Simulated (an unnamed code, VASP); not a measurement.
# SiO2 (Stishovite): VASP beside the unnamed code, part 2 of 2

Wanted: the spread between two codes on one cell, functional and k mesh. The cell is taken from a series of runs on this material, whose earlier steps may have relaxed, scaled, displaced or heated it; both programs get it as it stands.

VASP 6.6.1 and the unnamed code.

So far. Step 5 (VASP: single point, PBE, pair 2): The run ends at a pressure of 11.17 GPa, with forces up to 0.017 eV/Å.

## Step 8: VASP: single point, PBE, pair 3

Level of this step: PBE; plane waves and PAW (Si, O) (VASP).

With cell and atoms fixed, the geometry can't cause a difference; cores, projectors, grids and the points listed under the comparison can. The cell compared in this pair holds 45.58 Å³, against 46.51 Å³ for the pair before.

File INCAR:

```
SYSTEM = SiO2
PREC = Accurate
ENCUT = 520
EDIFF = 1E-06
NELM = 120
ISMEAR = -1
SIGMA = 0.02
LREAL = .FALSE.
ALGO = Normal
GGA = PE
NBANDS = 22
LORBIT = 11
LWAVE = .FALSE.
LCHARG = .FALSE.
ISIF = 2
LASPH = .TRUE.
GGA_COMPAT = .FALSE.
EFERMI = MIDGAP
KPAR = 2
```

File POSCAR:

```
SiO2
1.0
    4.1773000000      0.0000000000      0.0000000000
    0.0000000000      4.1773000000      0.0000000000
    0.0000000000      0.0000000000      2.6118960000
Si O
2 4
Direct
    0.0000000000      0.0000000000      0.0000000000
    0.5000000000      0.5000000000      0.5000000000
    0.3052907129      0.3052907129      0.0000000000
    0.1947092871      0.8052907129      0.5000000000
    0.6947092871      0.6947092871      0.0000000000
    0.8052907129      0.1947092871      0.5000000000
```

File KPOINTS:

```
Automatic mesh
0
Gamma
6 6 8
0 0 0
```

PAW data sets: Si and O (PBE family, release 64).

Launch:

```sh
$ mpirun -np 2 vasp_std
```

Numbers of over 12 decimals in the logs are rounded to 6 here.

What it wrote:

```text
[... set-up lines as in an earlier step ...]
 entering main loop
       N       E                     dE             d eps       ncg     rms          rms(c)
DAV:   1     0.151753576820E+03    0.15175E+03   -0.18002E+04  2200   0.140E+03
DAV:   2    -0.441792347308E+02   -0.19593E+03   -0.18931E+03  2824   0.308E+02
DAV:   3    -0.507705433403E+02   -0.65913E+01   -0.65742E+01  2800   0.574E+01
DAV:   4    -0.508146051203E+02   -0.44062E-01   -0.44045E-01  2710   0.545E+00
[...]
DAV:  11    -0.461322007268E+02    0.18719E-04   -0.85410E-05  2704   0.686E-02    0.680E-03
DAV:  12    -0.461322018043E+02   -0.10775E-05   -0.67477E-06  2662   0.195E-02    0.397E-03
DAV:  13    -0.461322017963E+02    0.80881E-08   -0.91705E-07  1622   0.764E-03
   1 F= -.46132202E+02 E0= -.46132202E+02  d E =0.000000E+00
```

OUTCAR, selected parts (step 8):

```text
  Total        4.1483273      4.1483273      8.2865467      0.0000000      0.0000000      0.0000000
  in kB      145.8264788    145.8264788    291.2976305      0.0000000      0.0000000      0.0000000
  external PRESSURE =     194.3168627 kB  Pullay stress =       0.0000000 kB

 POSITION                                       TOTAL-FORCE (eV/Angst)
 -----------------------------------------------------------------------------------
      0.00000      0.00000      0.00000         0.000000     -0.000000      0.000000
      2.08865      2.08865      1.30595         0.000000     -0.000000      0.000000
      1.27529      1.27529      0.00000        -0.016373     -0.016373      0.000000
      0.81336      3.36394      1.30595         0.016373     -0.016373      0.000000
      2.90201      2.90201      0.00000         0.016373      0.016373     -0.000000
      3.36394      0.81336      1.30595        -0.016373      0.016373     -0.000000
 -----------------------------------------------------------------------------------
    total drift:                                0.000000      0.000000     -0.000000

  FREE ENERGIE OF THE ION-ELECTRON SYSTEM (eV)
  ---------------------------------------------------
  free  energy   TOTEN  =       -46.1322017963 eV

  energy  without entropy=      -46.1322017963  energy(sigma->0) =      -46.13220180

[... 1 part as in an earlier step ...]

[... 2 further parts left out ...]
[key lines of the parts left out:]
E-fermi :  11.5346
```

The run ends at a pressure of 19.43 GPa, with forces up to 0.023 eV/Å.

## Step 9: unnamed code: single point, PBE, pair 3

The same cell, functional, mesh and smearing now go to the unnamed code, which takes its cutoff from its data sets.

The cell is taken from a series of runs on this material, whose earlier steps may have relaxed, scaled, displaced or heated it; both programs get it as it stands.

File input.yaml:

```yaml
crystal:
  lattice:
    - [4.1773, 0.0, 0.0]
    - [0.0, 4.1773, 0.0]
    - [0.0, 0.0, 2.611896]
  atoms:
    - { symbol: Si, position: [0.0, 0.0, 0.0] }
    - { symbol: Si, position: [0.5, 0.5, 0.5] }
    - { symbol: O, position: [0.3052907129, 0.3052907129, 0.0] }
    - { symbol: O, position: [0.1947092871, 0.8052907129, 0.5] }
    - { symbol: O, position: [0.6947092871, 0.6947092871, 0.0] }
    - { symbol: O, position: [0.8052907129, 0.1947092871, 0.5] }
kpoints:
  mp_grid: { grid: [6, 6, 8] }
  band_path:
    path:
      - [0.0, 0.0, 0.0]
      - [0.0, 0.5, 0.0]
      - [0.5, 0.5, 0.0]
      - [0.0, 0.0, 0.5]
      - [0.0, 0.5, 0.5]
      - [0.5, 0.5, 0.5]
    npoints: 1
hamiltonian:
  xc: pbe
  pseudopotentials: { kind: paw, paw: { folder: soft_1 } }
scf:
  occupations: { method: fermi_dirac, width: 0.02 }
  n_extra_bands: 6
output:
  eigenvalues: true
```

Launch:

```sh
$ dft run input.yaml --threads 3 --pin off --max-ram 92160MiB --backend cuda --events-out ev --progress --plain --runs-dir out --devices 1 --max-vram 13GiB
```

What it wrote:

```text
[...]
GPUs: using 1 of 1 available (devices: 1).
[...]
GPU FFT provider: cuFFT
GPU libraries: cuBLAS 13.8.2, cuFFT 12.4.0, cuSOLVER 12.3.4
Crystal: 6 atoms, lattice volume = 45.577 Å³
Basis set: ecut = 420 eV, 881 PW (Γ)
Bands: 22, of which v1, the nominal top of the filled ones, is band 16 counted from 1 (15 counted from 0)
Symmetry: 16 space group operations
[...]
k-points: 50 of 288
[...]
--- Band table (eV; the first three rows and the last of 50) ---
  k-point 0: bands = [... 12 lower, 8.4717, 9.9455, 9.9455, 10.8727, 16.9234, 18.0463, 19.8603, 19.8603, ... 2 higher]
  k-point 1: bands = [... 12 lower, 7.7156, 9.7950, 9.7950, 10.6900, 17.6094, 19.1977, 20.7586, 20.7586, ... 2 higher]
  k-point 2: bands = [... 12 lower, 6.4457, 9.3152, 9.3152, 10.0968, 18.6621, 21.2917, 21.3764, 22.5808, ... 2 higher]
  k-point 49: bands = [... 12 lower, 9.0419, 9.0419, 9.2558, 9.2558, 18.2299, 18.2299, 22.0447, 22.0447, ... 2 higher]
[key lines of the parts left out:]
SCF converged after 7 iterations
Free energy (F): -3546.871449 eV
Fermi energy:    13.898042 eV
```

Wall time 5.2 s (1 × NVIDIA H100 80GB HBM3 (shared by up to 6 runs) with 3 threads of AMD EPYC 7R13 (Zen 3), shared host); peak memory 0.86 GiB.

## Step 10: Comparison

Both answers:

```
              quantity  unnamed  VASP  difference
gap on the k mesh (eV)   6.051  6.032      +0.019
```

A gap on the mesh is an upper bound, since the band edges may lie between its points.

## Step 11: Summary of results

```json
{
 "difference in gap on the k mesh (single point, PBE, pair 1)": "0.017 eV",
 "difference in gap on the k mesh (single point, PBE, pair 2)": "0.019 eV",
 "difference in gap on the k mesh (single point, PBE, pair 3)": "0.019 eV"
}
```

**Reading.** The difference in gap on the k mesh is 0.019 eV (single point, PBE, pair 2), within the 0.08 eV picked in this series as the mark of a large difference. 3 further pairs of this series are not shown here. Such differences can come from data sets, numerical settings and the points named under the comparisons, not from the functional's error against experiment.

[Lines on the potential files, build, host, timing and source positions are cut from VASP's logs without a mark.]

[Logs are printed without paths, hosts, clocks, repeated set-up lines and the standing remarks that a program may print on its own settings, such as how far it seeks lower states.]

[Hosts, paths, dates, database ids (printed as entryN), source tags and the programs' standing remarks are cut or masked in the printed files.]

[VASP runs that did not converge can be left out without a line of their own.]
